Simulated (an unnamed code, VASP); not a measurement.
## TaC: VASP beside the unnamed code

One calculation is typed for both programs; each brings its own data sets. How far apart do they land? The cell is taken from a series of runs on this material, whose earlier steps may have relaxed, scaled, displaced or heated it; both programs get it as it stands.

Program: the unnamed code. Level of theory: plane waves, with VASP 6.6.1 beside it; PBEsol. Results are calculated unless marked as measured.

**1. The starting structure**

Symmetry: Immm, No. 71, orthorhombic system. The conventional cell has a = 3.108 Å, b = 3.152 Å, c = 4.443 Å, α = 90.00°, β = 90.00°, γ = 90.00°. C has 6 Ta at 2.21 to 2.22 Å nearest. Nearest to Ta lie 6 C at 2.21 to 2.22 Å. Farther neighbours are not listed.

**2. The unnamed code: zone-centre phonons, PBEsol**

The unnamed code runs on its PAW soft_1 files.

Second derivatives magnify differences that forces hide, and they need a tight electronic threshold.

Input file input.yaml:

```yaml
crystal:
  lattice:
    - [-0.0155354198, 2.2130992199, 2.2214373407]
    - [2.2130992199, -0.0155354198, 2.2214373407]
    - [2.1975638001, 2.1975638001, 0.0]
  atoms:
    - { symbol: C, position: [0.5, 0.5, 0.5] }
    - { symbol: Ta, position: [0.0, 0.0, 0.0] }
kpoints:
  mp_grid: { grid: [16, 16, 16] }
hamiltonian:
  xc: pbesol
  pseudopotentials: { kind: paw, paw: { folder: soft_1 }, xc_functional: pbe }
scf:
  occupations: { method: methfessel_paxton, width: 0.2 }
output:
  eigenvalues: true
phonons:
  method: dfpt
```

Started as:

```sh
dft run input.yaml --threads 4 --pin off --max-ram 10240MiB --backend cpu --events-out ev --progress --plain --runs-dir out
```

Numbers of over 12 decimals in the logs are rounded to 6 here.

Output:

```text
zone centre: on kpoints.mp_grid the ground state, and the responses unless they are solved on pairs of k-points, stand on 1098 of the mesh's 4096 k-points, reduced under 4 symmetry operations, with k and −k counted as one. Each operation leaves every solved displacement unchanged or reverses it
Engine: dft, x86_64-unknown-linux-gnu
Pseudopotentials: kind: paw
Pseudopotential: C, paw, valence charge 4, recommended cutoff 420 eV (normal), soft_1/C.paw
Pseudopotential: Ta, paw, valence charge 13, recommended cutoff 420 eV (normal), soft_1/Ta.paw
Functional definition: PBEsol
  exchange = pbesol_x
  correlation = pbesol_c
Crystal: 2 atoms, lattice volume = 21.759 Å³
Basis set: ecut = 420 eV, 411 PW (Γ), exchange–correlation on 48×48×48 points (8 copies of the dense FFT grid, shifted against one another)
Bands: 13, of which v1, the nominal top of the filled ones, is band 9 counted from 1 (8 counted from 0)
Symmetry: 8 space group operations
k-points: 1098 of 4096 (irreducible under 4 space group operations)
Non-local potential: C, projectors of the file, l = 0: 2, l = 1: 2, l = 2: 1
Non-local potential: Ta, projectors of the file, l = 0: 3, l = 1: 2, l = 2: 2, l = 3: 1
PAW form: soft (Blöchl's): semilocal exchange-correlation on the pseudo side does not see the compensation charge
PAW frozen core: C, regenerated for the run's functional, and the local potential with it (the file was generated under x = pbe(κ = 0.804, μ = 0.219515), c = pbe(β = 0.066725))
PAW frozen core: Ta, regenerated for the run's functional, and the local potential with it (the file was generated under x = pbe(κ = 0.804, μ = 0.219515), c = pbe(β = 0.066725))
PAW one-centre angular grid: C, 110 points (default); XC on 64 Gauss nodes
PAW one-centre angular grid: Ta, 590 points (default); XC on 64 Gauss nodes
Initial density: superposition of atomic densities (chi_scale 0.1, normalization cell, long waves kept (reshape's long-wave potential 0.00 eV rms))
Initial wavefunctions: pseudopotential atomic-orbital guess
Functional: x = pbesol(κ = 0.804, μ = 0.123457), c = pbesol(β = 0.046)
SCF iter   1: F=—  HF=-10056.307300 eV  |F-HF|=—  |Δ(HF+E_count)|=         —  Δρ=1.04e-1  dr2=3.30e0  ethr=3.10e-3  ⟨swp⟩=5.0  Hψ=154302  notcnv=0  defer=1
automatic band count: the SCF goes on with 17 bands, as 13 were too few: they end inside the smearing window of the response
preconditioner: auto → none  [metal: Δε(μ)=0.005 eV  Ē_g=15.397 eV  σ=0.200 eV  W_gap=0.02  n_scr=8 (ndim 8)  ℏωp=23.9 eV  f_vac=0.000  D(μ)=0.66/eV (n_scr^D=0)  sad-step TF]
SCF iter   2: F=—  HF=-10055.950962 eV  |F-HF|=—  |Δ(HF+E_count)|=   3.56e-1  S|Δr|=    0.00e0  Δρ=7.83e-2  dr2=1.88e0  ethr=3.10e-3  ⟨swp⟩=1.3  Hψ=27830  notcnv=0  defer=409
SCF iter   3: F=—  HF=-10055.490457 eV  |F-HF|=—  |Δ(HF+E_count)|=   4.61e-1  S|Δr|=    0.00e0  Δρ=2.02e-2  dr2=1.22e-1  ethr=3.10e-3  ⟨swp⟩=2.0  Hψ=25900  notcnv=0  defer=409
SCF iter   4: F=—  HF=-10055.458788 eV  |F-HF|=—  |Δ(HF+E_count)|=   3.17e-2  S|Δr|=    0.00e0  Δρ=7.69e-4  dr2=8.30e-5  ethr=7.15e-4  ⟨swp⟩=1.1  Hψ=26972  notcnv=0  defer=2828
SCF iter   5: F=—  HF=-10055.458820 eV  |F-HF|=—  |Δ(HF+E_count)|=   3.13e-5  S|Δr|=    0.00e0  Δρ=9.97e-5  dr2=7.79e-7  ethr=4.88e-7  ⟨swp⟩=2.1  Hψ=21971  notcnv=0  defer=2866
SCF iter   6: F=—  HF=-10055.458820 eV  |F-HF|=—  |Δ(HF+E_count)|=   6.57e-7  S|Δr|=    0.00e0  Δρ=1.46e-5  dr2=2.30e-8  ethr=4.58e-9  ⟨swp⟩=2.5  Hψ=24257  notcnv=0  defer=3007
SCF iter   7: F=—  HF=-10055.458820 eV  |F-HF|=—  |Δ(HF+E_count)|=  5.24e-10  S|Δr|=    0.00e0  Δρ=2.65e-6  dr2=1.07e-9  ethr=1.35e-10  ⟨swp⟩=2.5  Hψ=24473  notcnv=0  defer=3007
SCF iter   8: F=-10055.458820 eV  HF=-10055.458820 eV  |F-HF|=5.46e-12  |Δ(HF+E_count)|=  5.09e-11  S|Δr|=    0.00e0  Δρ=2.45e-7  dr2=7.08e-12  ethr=1.00e-12  ⟨swp⟩=9.8  Hψ=98081  notcnv=0
SCF 1 converged in 8 iterations: F = -10055.458820 eV  dr2 = 7.08e-12
  greatest PAW one-centre occupation: 0.999 electrons in one spin orbital (limit 2), on the Ta atom at site 1 (counted from 0), in its partial waves of l = 0
DFPT response loops at Γ: preconditioner auto → Kerker (q_TF=auto, 2.618 Å⁻¹) (partly filled bands, converged f_vac=0.000); β = 1.00, the filter's whole step (`scf.mixing.beta` (0.50) is not read by the response loops under this deck's `scf.mixing.preconditioner`; to damp them name `kerker` or `kerker_dos`, under which they read `scf.mixing.beta`, and type it under 1.00, their step now; both keys bind the ground state too); Broyden in place of MSR1
SCF converged after 8 iterations
Stability not checked: this state was not tested for a lower state beside it, because cold or Methfessel-Paxton smearing, or corrected tetrahedra, fill the levels in a way that the test cannot read (fill_not_monotonic; see scf.lower_state_search)
Free energy (F): -10055.458820 eV
Harris-Foulkes:  -10055.458820 eV  (|F-HF|=5.46e-12)
Internal energy: -10055.461722 eV  (E = F + TS)
E sigma→0 (E₀):  -10055.459546 eV
Entropy (-TS):   0.002901 eV (1.451 meV/atom)
Fermi energy:    20.074322 eV
Step filling:    the computed levels leave a gap of 0.0071 eV = 0.0 smearing widths at the electron count; against every level under it full and every level over it empty, smearing changes F+E_penalty+E_count by +0.898 meV and its σ→0 estimate by +0.172 meV
--- Per-component energies (eV) ---
  E_band       = -62.366312
  E_kinetic    = 481.185883
  E_local      = -537.994920  (includes V_loc(G=0)·N_el)
  E_nonlocal   = 15.060904
  E_hartree    = 192.858127
  E_xc         = -367.212637
  E_vxc        = -293.499629  (∫ρ·V_xc dr)
  E_paw        = -8277.469902  (= ΣΔE_a)
  E_vpaw       = -112.834924  (= ΣTr[D̂ρ^β])
  E_aug_tail   = 0.000121  (compensation charges beyond the density's cutoff)
  E_ewald      = -1562.124111
  E_core_change = 0.234813  (= ΣΔE_core)
  E_smearing   = 0.002901  (= −TS)
  E_closure    = 0.000000  (closes the sum)
  Σ components = -10055.458820   (vs F -10055.458820, Δ=0.00e0)
--- Band table (eV; the first three rows and the last of 1098) ---
  k-point 0: bands = [... 5 lower, 18.6307, 18.6878, 18.8471, 19.5787, 19.6093, 19.6886, 20.7501, 20.8025, ... 4 higher]
  k-point 1: bands = [... 5 lower, 18.1871, 18.4066, 18.5073, 19.1779, 19.2300, 20.0186, 21.6191, 21.6528, ... 4 higher]
  k-point 2: bands = [... 5 lower, 17.1486, 17.5429, 17.6227, 19.3251, 19.4049, 20.4206, 22.9933, 23.0347, ... 4 higher]
  k-point 1097: bands = [... 5 lower, 15.4366, 15.4659, 18.2913, 18.4551, 22.7915, 24.3178, 24.3207, 27.1155, ... 4 higher]
--- Phonons (Γ-DFPT): 4 representative perturbations + reference, on 1098 of 4096 k-points (Σ response iterations 12) ---
  k mesh reduced under 4 symmetry operations, with k and −k counted as one. Each operation leaves every solved displacement unchanged or reverses it
  ASR residual: 1.255e-4 → 0.000e0 eV/Å²; symmetrization residual: 2.229e-7 eV/Å²
  ASR residual per site (eV/Å²): 1.25e-4 6.10e-5
  Γ frequencies (cm⁻¹): 0.00 0.00 0.00 560.84 573.41 577.11
  non-analytic LO–TO correction: not included (Born effective charges unavailable; polar crystals: no LO–TO splitting at Γ)
```

Run time: 1.8 min. Hardware: 4 threads of Intel Xeon at 2.50GHz (Skylake/Cascade Lake), shared host; peak memory 1.2 GiB.

In the SCF lines HF is the Harris–Foulkes energy and dr2 the Hartree energy of the density residual, in eV; the loop may stop once dr2 is under the threshold and the program's other checks hold. Hψ counts applications of the Hamiltonian.

[end of part 1 of 2]

[Lines on the potential files, build, host, timing and source positions are cut from VASP's logs without a mark.]

[Logs are printed without paths, hosts, clocks, repeated set-up lines and the standing remarks that a program may print on its own settings, such as how far it seeks lower states.]

[Hosts, paths, dates, database ids (printed as entryN), source tags and the programs' standing remarks are cut or masked in the printed files.]

[VASP runs that did not converge can be left out without a line of their own.]
